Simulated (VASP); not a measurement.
# Moments of CaFe2As2 against U

How do the moments of CaFe2As2 change with U? The starting structure is a computed structure from the Materials Project. The reference starts from antiferromagnetic moments, in one pattern that fits into this cell.

Program: VASP 6.6.1. Level of theory: Kohn-Sham DFT with plane waves and PAW; PBEsol, PBEsol+U (Fe d 1 eV), PBEsol+U (Fe d 2 eV) and PBEsol+U (Fe d 4 eV). Results are calculated unless marked as measured.

## 1. The starting structure

Symmetry: Fmmm, No. 69, orthorhombic system. Conventional cell: a = 5.488 Å, b = 5.495 Å, c = 11.802 Å, α = 90.00°, β = 90.00°, γ = 90.00°. Nearest to As lie 4 Fe at 2.45 Å and 1 As at 2.92 Å and 4 Ca at 3.11 Å. Nearest to Fe lie 4 As at 2.45 Å. Nearest to Ca lie 8 As at 3.11 Å. Farther neighbours are not listed.

As a file:

```xyz
5
Lattice="0.0000 2.7476 5.9012 2.7440 0.0000 5.9012 2.7440 2.7476 0.0000" Properties=species:S:1:pos:R:3 pbc="T T T"
As    2.7440    2.7476    1.4607
As    2.7440    2.7476   10.3417
Fe    4.1160    4.1214    8.8518
Fe    1.3720    1.3738    2.9506
Ca    2.7440    2.7476    5.9012
```

## 2. Run with PBEsol

PBEsol restores the gradient expansion of exchange and is tuned for the cells of solids.

INCAR

```
SYSTEM = CaFe2As2
PREC = Accurate
ENCUT = 400
EDIFF = 1E-07
NELM = 200
ISMEAR = 1
SIGMA = 0.15
LREAL = .FALSE.
ALGO = Normal
GGA = PS
NBANDS = 26
ISPIN = 2
MAGMOM = 0 0 3.6 -3.6 0
LASPH = .TRUE.
LMAXMIX = 4
LORBIT = 11
LWAVE = .FALSE.
LCHARG = .FALSE.
KPAR = 8
```

POSCAR

```
CaFe2As2
1.0
    0.0000000000      2.7476037344      5.9011939204
    2.7440008356      0.0000000000      5.9011939204
    2.7440008356      2.7476037344      0.0000000000
As Fe Ca
2 2 1
Direct
    0.1237645000      0.1237645000      0.8762355000
    0.8762355000      0.8762355000      0.1237645000
    0.7500000000      0.7500000000      0.7500000000
    0.2500000000      0.2500000000      0.2500000000
    0.5000000000      0.5000000000      0.5000000000
```

KPOINTS

```
Automatic mesh
0
Gamma
8 8 8
0 0 0
```

The projector-augmented-wave data sets are As, Fe and Ca_sv (PBE family, release 64).

On the command line:

```bash
$ mpirun -np 8 vasp_std
```

Log:

```text
[banner, memory and clock lines left out]
running    8 mpi-ranks, on    1 nodes
 distrk:  each k-point on    1 cores,    8 groups
 distr:  one band on    1 cores,    1 groups

 POSCAR found type information on POSCAR AsFeCa
 POSCAR found :  3 types and       5 ions
|                                                                             |
|           W    W    AA    RRRRR   N    N  II  N    N   GGGG   !!!           |
|           W    W   A  A   R    R  NN   N  II  NN   N  G    G  !!!           |
|           W    W  A    A  R    R  N N  N  II  N N  N  G       !!!           |
|           W WW W  AAAAAA  RRRRR   N  N N  II  N  N N  G  GGG   !            |
|           WW  WW  A    A  R   R   N   NN  II  N   NN  G    G                |
|           W    W  A    A  R    R  N    N  II  N    N   GGGG   !!!           |
|                                                                             |
|     For optimal performance we recommend to set                             |
|       NCORE = 2 up to number-of-cores-per-socket                            |
|     NCORE specifies how many cores store one orbital (NPAR=cpu/NCORE).      |
|     This setting can greatly improve the performance of VASP for DFT.       |
|     The default, NCORE=1 might be grossly inefficient on modern             |
|     multi-core architectures or massively parallel machines. Do your        |
|     Unfortunately you need to use the default for GW and RPA                |
|     calculations (for HF NCORE is supported but not extensively tested      |
|     yet).                                                                   |
|                                                                             |

|                                                                             |
|               ----> ADVICE to this user running VASP <----                  |
|                                                                             |
|     You enforced a specific xc type in the INCAR file but a different       |
|     [... a line on the potential file left out ...]
|     I HOPE YOU KNOW WHAT YOU ARE DOING!                                     |
|                                                                             |

 LDA part: xc-table for (Slater+PW92), standard interpolation
 POSCAR, INCAR and KPOINTS ok, starting setup
 FFT: planning ... GRIDC
 FFT: planning ... GRID_SOFT
 FFT: planning ... GRID
 WAVECAR not read
 entering main loop
       N       E                     dE             d eps       ncg     rms          rms(c)
DAV:   1     0.247570718305E+03    0.24757E+03   -0.13551E+04  9880   0.115E+03
DAV:   2    -0.164369779369E+02   -0.26401E+03   -0.25509E+03  9882   0.329E+02
DAV:   3    -0.356055713597E+02   -0.19169E+02   -0.18568E+02 16176   0.893E+01
DAV:   4    -0.365225849179E+02   -0.91701E+00   -0.90671E+00 14808   0.177E+01
DAV:   5    -0.365768736109E+02   -0.54289E-01   -0.54218E-01 16896   0.347E+00    0.204E+01
DAV:   6    -0.523084487280E+02   -0.15732E+02   -0.14198E+02 14312   0.136E+02    0.532E+01
DAV:   7    -0.324653527381E+02    0.19843E+02   -0.57173E+01 13424   0.985E+01    0.570E+00
DAV:   8    -0.325231372123E+02   -0.57784E-01   -0.61828E+00 15832   0.154E+01    0.255E+00
DAV:   9    -0.324164922993E+02    0.10664E+00   -0.64654E-01 15832   0.657E+00    0.111E+00
DAV:  10    -0.324205852058E+02   -0.40929E-02   -0.76213E-02 14054   0.174E+00    0.420E-01
DAV:  11    -0.324203735067E+02    0.21170E-03   -0.70709E-03 16268   0.666E-01    0.496E-01
DAV:  12    -0.324194529563E+02    0.92055E-03   -0.31501E-03 15518   0.615E-01    0.103E-01
DAV:  13    -0.324194885547E+02   -0.35598E-04   -0.88406E-04 13644   0.216E-01    0.510E-02
DAV:  14    -0.324194841596E+02    0.43951E-05   -0.68728E-05 14786   0.645E-02    0.252E-02
DAV:  15    -0.324194859282E+02   -0.17686E-05   -0.22832E-05 16720   0.422E-02    0.969E-03
DAV:  16    -0.324194864359E+02   -0.50768E-06   -0.35306E-06 14014   0.173E-02    0.312E-03
DAV:  17    -0.324194863943E+02    0.41604E-07   -0.58255E-07 13376   0.565E-03
   1 F= -.32419486E+02 E0= -.32416385E+02  d E =-.930477E-02  mag=    -0.0000
```

It took 39 s on 8 MPI ranks of Intel Xeon 6975P-C (Granite Rapids), shared host; peak memory 3.4 GiB; 5.1 min of CPU time.

The logs omit lines about the potential files and the build; timing stands in the text.

From OUTCAR (step 2):

```text
ion  position               nearest neighbor table
   1  0.124  0.124  0.876-   4 2.45   4 2.45   3 2.45   3 2.45
   2  0.876  0.876  0.124-   3 2.45   3 2.45   4 2.45   4 2.45
   3  0.750  0.750  0.750-   2 2.45   2 2.45   1 2.45   1 2.45   4 2.74   4 2.74   4 2.75   4 2.75

  LATTYP: Found a face centered orthorhombic cell.
 ALAT       =     5.4880016712
 B/A-ratio  =     1.0013130094
 C/A-ratio  =     2.1505802199

 Subroutine GETGRP returns: Found  8 space group operations
 (whereof  8 operations were pure point group operations)

The static configuration has the point symmetry D_2h.

 Found     95 irreducible k-points:

   k-points           NKPTS =     95   k-points in BZ     NKDIM =     95   number of bands    NBANDS=     26

   dimension x,y,z NGX =    42 NGY =   42 NGZ =   28
   dimension x,y,z NGXF=    84 NGYF=   84 NGZF=   56

   ENCUT  =  400.0 eV  29.40 Ry    5.42 a.u.  10.62 10.61  6.33*2*pi/ulx,y,z

   NELECT =      36.0000    total number of electrons

 k-points in reciprocal lattice and weights: Automatic mesh
   0.00000000  0.00000000  0.00000000       0.002
   0.12500000 -0.00000000  0.00000000       0.016
   0.25000000 -0.00000000  0.00000000       0.016
   0.37500000 -0.00000000 -0.00000000       0.016
   0.50000000 -0.00000000  0.00000000       0.008
   0.12500000  0.12500000  0.00000000       0.004
   0.25000000  0.12500000  0.00000000       0.016
   0.37500000  0.12500000 -0.00000000       0.016
   0.50000000  0.12500000 -0.00000000       0.016
[...]
-0.12500000  0.37500000  0.50000000       0.004
   0.00000000  0.50000000  0.50000000       0.002

 average (electrostatic) potential at core
       1 -49.0849       2 -49.0849       3 -43.6874       4 -43.6874       5 -44.5498

 E-fermi :   5.3514

 spin component 1
 k-point     1 :       0.0000    0.0000    0.0000
  band No.  band energies     occupation
    ...
     14       3.3635      1.00000
     15       4.9555      1.00061
     16       5.0322      1.00517
     17       5.0333      1.00530
     18       5.2446      0.96398
     19       5.9491     -0.00000
     20       6.0612     -0.00000
     21       6.9798     -0.00000
     22       6.9801     -0.00000
     23       7.4531     -0.00000
    ...

 k-point     2 :       0.1250   -0.0000    0.0000
  band No.  band energies     occupation
    ...
     14       3.4178      1.00000
     15       4.5912      1.00000
     16       4.9502      1.00051
     17       4.9943      1.00194
     18       5.2647      0.91009
     19       5.7915     -0.00013
     20       6.0986     -0.00000
     21       6.7899     -0.00000
     22       6.9955     -0.00000
     23       8.1173     -0.00000
    ...

 k-point     3 :       0.2500   -0.0000    0.0000
  band No.  band energies     occupation
    ...
     14       3.4192      1.00000
     15       4.1569      1.00000
     16       4.7243      1.00000
     17       4.8264      1.00000
     18       5.2704      0.89156
     19       5.5759     -0.02781
     20       6.1340     -0.00000
     21       6.6279     -0.00000
     22       7.4403     -0.00000
     23       7.7678     -0.00000
    ...

 k-point     4 :       0.3750   -0.0000   -0.0000
  band No.  band energies     occupation
    ...
     14       3.5775      1.00000
     15       3.8944      1.00000
     16       4.4255      1.00000
     17       4.5809      1.00000
     18       5.2241      1.00159
     19       5.5915     -0.02306
     20       5.9553     -0.00000
     21       6.8594     -0.00000
     22       6.9842     -0.00000
     23       8.2195     -0.00000
    ...

 k-point     5 :       0.5000   -0.0000    0.0000
  band No.  band energies     occupation
    ...
     14       3.6678      1.00000
     15       3.7535      1.00000
     16       4.2238      1.00000
     17       4.4833      1.00000
     18       5.2060      1.02166
     19       5.7434     -0.00069
     20       5.8629     -0.00001
     21       6.3497     -0.00000
     22       7.3308     -0.00000
     23       8.2198     -0.00000
    ...

 k-point     6 :       0.1250    0.1250    0.0000
  band No.  band energies     occupation
    ...
     14       3.3738      1.00000
     15       4.8512      1.00001
     16       5.0471      1.00728
     17       5.0484      1.00749
     18       5.2375      0.97889
     19       6.0615     -0.00000
     20       6.0853     -0.00000
     21       7.0478     -0.00000
     22       7.0487     -0.00000
     23       7.3649     -0.00000
    ...

  Total       -3.2770759     -3.3557382     -5.3218258      0.0000000      0.0000000      0.0000000
  in kB      -59.0050071    -60.4213509    -95.8215118      0.0000000      0.0000000      0.0000000
  external PRESSURE =     -71.7492899 kB  Pullay stress =       0.0000000 kB

  energy-cutoff  :      400.00
  volume of cell :       88.98
      direct lattice vectors                 reciprocal lattice vectors
     0.000000000  2.747603734  5.901193920    -0.182215688  0.181976751  0.084728617
     2.744000836  0.000000000  5.901193920     0.182215688 -0.181976751  0.084728617
     2.744000836  2.747603734  0.000000000     0.182215688  0.181976751 -0.084728617

 POSITION                                       TOTAL-FORCE (eV/Angst)
 -----------------------------------------------------------------------------------
      2.74400      2.74760      1.46072        -0.000000     -0.000000      1.904119
      2.74400      2.74760     10.34167        -0.000000     -0.000000     -1.904119
      4.11600      4.12141      8.85179        -0.000000      0.000000     -0.000000
      1.37200      1.37380      2.95060         0.000000     -0.000000     -0.000000
      2.74400      2.74760      5.90119        -0.000000     -0.000000     -0.000000
 -----------------------------------------------------------------------------------
    total drift:                               -0.000000     -0.000000      0.000000

  FREE ENERGIE OF THE ION-ELECTRON SYSTEM (eV)
  ---------------------------------------------------
  free  energy   TOTEN  =       -32.4194863943 eV

  energy  without entropy=      -32.4101816273  energy(sigma->0) =      -32.41638481

 total charge
# of ion       s       p       d       tot
------------------------------------------
    1        1.218   1.549   0.061   2.828
    2        1.218   1.549   0.061   2.828
    3        0.375   0.435   6.312   7.123
    4        0.375   0.435   6.312   7.123
    5        2.030   5.842   0.268   8.140
--------------------------------------------------
tot          5.216   9.811  13.014  28.041

 magnetization (x)
# of ion       s       p       d       tot
------------------------------------------
    1        0.000   0.000   0.000   0.000
    2        0.000   0.000   0.000   0.000
    3        0.026   0.038   1.961   2.026
    4       -0.026  -0.038  -1.961  -2.026
    5        0.000   0.000   0.000   0.000
--------------------------------------------------
tot          0.000   0.000   0.000   0.000

[... 1 further part left out ...]
```

Another run with the same input but another start ends lower by 18 meV an atom, with moments of up to 2.4 μB and 4.9 μB a cell; so the state that PBEsol gives here isn't the lowest.

The PAW data sets were made with PBE, which is usual practice but a small mismatch for other functionals. At this level the cell is under a tension of 7.2 GPa, so at these settings it is away from equilibrium.

PBEsol: the moments inside the Fe spheres have a mean size of 2.03 μB, and the cell carries 0.00 μB, with no gap.

## 3. Run with PBEsol+U (Fe d 1 eV)

The U is chosen by hand, not computed for this crystal, and pushes the named shell towards whole occupations. Against step 2 the input has LDAU = .TRUE., LDAUTYPE = 2, LDAUL = -1 2 -1, LDAUU = 0 1 0, LDAUJ = 0 0 0 and LDAUPRINT = 1.

INCAR: that of step 2 with these lines changed.

```diff
@@ -13,2 +13,8 @@
 MAGMOM = 0 0 3.6 -3.6 0
+LDAU = .TRUE.
+LDAUTYPE = 2
+LDAUL = -1 2 -1
+LDAUU = 0 1 0
+LDAUJ = 0 0 0
+LDAUPRINT = 1
 LASPH = .TRUE.
```

POSCAR is that of step 2.

KPOINTS is that of step 2.

On the command line:

```bash
$ mpirun -np 8 vasp_std
```

Log:

```text
[banner, memory and clock lines left out]
running    8 mpi-ranks, on    1 nodes
[...]
[... a notice as in an earlier step ...]

 [... a notice as in an earlier step ...]

 LDA part: xc-table for (Slater+PW92), standard interpolation
 POSCAR, INCAR and KPOINTS ok, starting setup
[...]
entering main loop
       N       E                     dE             d eps       ncg     rms          rms(c)
DAV:   1     0.249254704993E+03    0.24925E+03   -0.13573E+04  9880   0.115E+03
DAV:   2    -0.144907918886E+02   -0.26375E+03   -0.25509E+03  9882   0.329E+02
DAV:   3    -0.338145887597E+02   -0.19324E+02   -0.18759E+02 16118   0.907E+01
DAV:   4    -0.347222624958E+02   -0.90767E+00   -0.89749E+00 14720   0.177E+01
[...]
DAV:  22    -0.306050208975E+02   -0.11576E-06   -0.27833E-07  8592   0.291E-03    0.818E-04
DAV:  23    -0.306050211907E+02   -0.29323E-06   -0.26837E-07  5918   0.428E-03    0.374E-04
DAV:  24    -0.306050210942E+02    0.96466E-07   -0.30089E-08  5896   0.179E-03
   1 F= -.30605021E+02 E0= -.30603414E+02  d E =-.482268E-02  mag=     0.0000
```

It took 53 s on 8 MPI ranks; peak memory 3.4 GiB; 6.9 min of CPU time.

Parts of OUTCAR (step 3):

```text
  Total       -2.0136707     -2.0945443     -2.9336177      0.0000000      0.0000000      0.0000000
  in kB      -36.2569115    -37.7130722    -52.8209101      0.0000000      0.0000000      0.0000000
  external PRESSURE =     -42.2636313 kB  Pullay stress =       0.0000000 kB

 POSITION                                       TOTAL-FORCE (eV/Angst)
 -----------------------------------------------------------------------------------
      2.74400      2.74760      1.46072         0.000000     -0.000000      1.402761
      2.74400      2.74760     10.34167         0.000000     -0.000000     -1.402761
      4.11600      4.12141      8.85179        -0.000000      0.000000      0.000000
      1.37200      1.37380      2.95060         0.000000      0.000000     -0.000000
      2.74400      2.74760      5.90119         0.000000     -0.000000     -0.000000
 -----------------------------------------------------------------------------------
    total drift:                               -0.000000     -0.000000      0.000000

  FREE ENERGIE OF THE ION-ELECTRON SYSTEM (eV)
  ---------------------------------------------------
  free  energy   TOTEN  =       -30.6050210942 eV

  energy  without entropy=      -30.6001984181  energy(sigma->0) =      -30.60341354

 magnetization (x)
# of ion       s       p       d       tot
------------------------------------------
    1        0.000   0.000   0.000   0.000
    2        0.000   0.000   0.000   0.000
    3        0.033   0.048   2.427   2.508
    4       -0.033  -0.048  -2.427  -2.508
    5        0.000   0.000   0.000   0.000
--------------------------------------------------
tot          0.000   0.000   0.000   0.000

[... 2 parts as in an earlier step ...]

[... 1 further part left out ...]
[key lines of the parts left out:]
E-fermi :   5.4427
```

PBEsol+U (Fe d 1 eV): the moments inside the Fe spheres have a mean size of 2.51 μB, and the cell carries 0.00 μB, with no gap.

## 4. Run with PBEsol+U (Fe d 2 eV)

Against step 2 the input has LDAU = .TRUE., LDAUTYPE = 2, LDAUL = -1 2 -1, LDAUU = 0 2 0, LDAUJ = 0 0 0 and LDAUPRINT = 1.

INCAR: that of step 3 with these lines changed.

```diff
@@ -16,3 +16,3 @@
 LDAUL = -1 2 -1
-LDAUU = 0 1 0
+LDAUU = 0 2 0
 LDAUJ = 0 0 0
```

POSCAR is that of step 3.

KPOINTS is that of step 3.

On the command line:

```bash
$ mpirun -np 8 vasp_std
```

Log:

```text
[... set-up lines as in an earlier step ...]
 entering main loop
       N       E                     dE             d eps       ncg     rms          rms(c)
DAV:   1     0.250727264051E+03    0.25073E+03   -0.13595E+04  9880   0.115E+03
DAV:   2    -0.126435152868E+02   -0.26337E+03   -0.25506E+03  9880   0.328E+02
DAV:   3    -0.321816646595E+02   -0.19538E+02   -0.19001E+02 16038   0.924E+01
DAV:   4    -0.330926105564E+02   -0.91095E+00   -0.90097E+00 14696   0.178E+01
[...]
DAV:  19    -0.290503859081E+02   -0.48893E-06   -0.11774E-06 14720   0.693E-03    0.191E-03
DAV:  20    -0.290503860457E+02   -0.13764E-06   -0.36821E-07  6248   0.390E-03    0.770E-04
DAV:  21    -0.290503859746E+02    0.71124E-07   -0.94464E-08  6946   0.197E-03
   1 F= -.29050386E+02 E0= -.29050746E+02  d E =0.107928E-02  mag=    -0.0000
```

The job ended after 93 s (8 MPI ranks; peak memory 3.4 GiB; 10 min of CPU time).

[end of part 1 of 2]

[Lines on the potential files, build, host, timing and source positions are cut from VASP's logs without a mark.]

[Logs are printed without paths, hosts, clocks, repeated set-up lines and the standing remarks that a program may print on its own settings, such as how far it seeks lower states.]

[Hosts, paths, dates, database ids (printed as entryN), source tags and the programs' standing remarks are cut or masked in the printed files.]
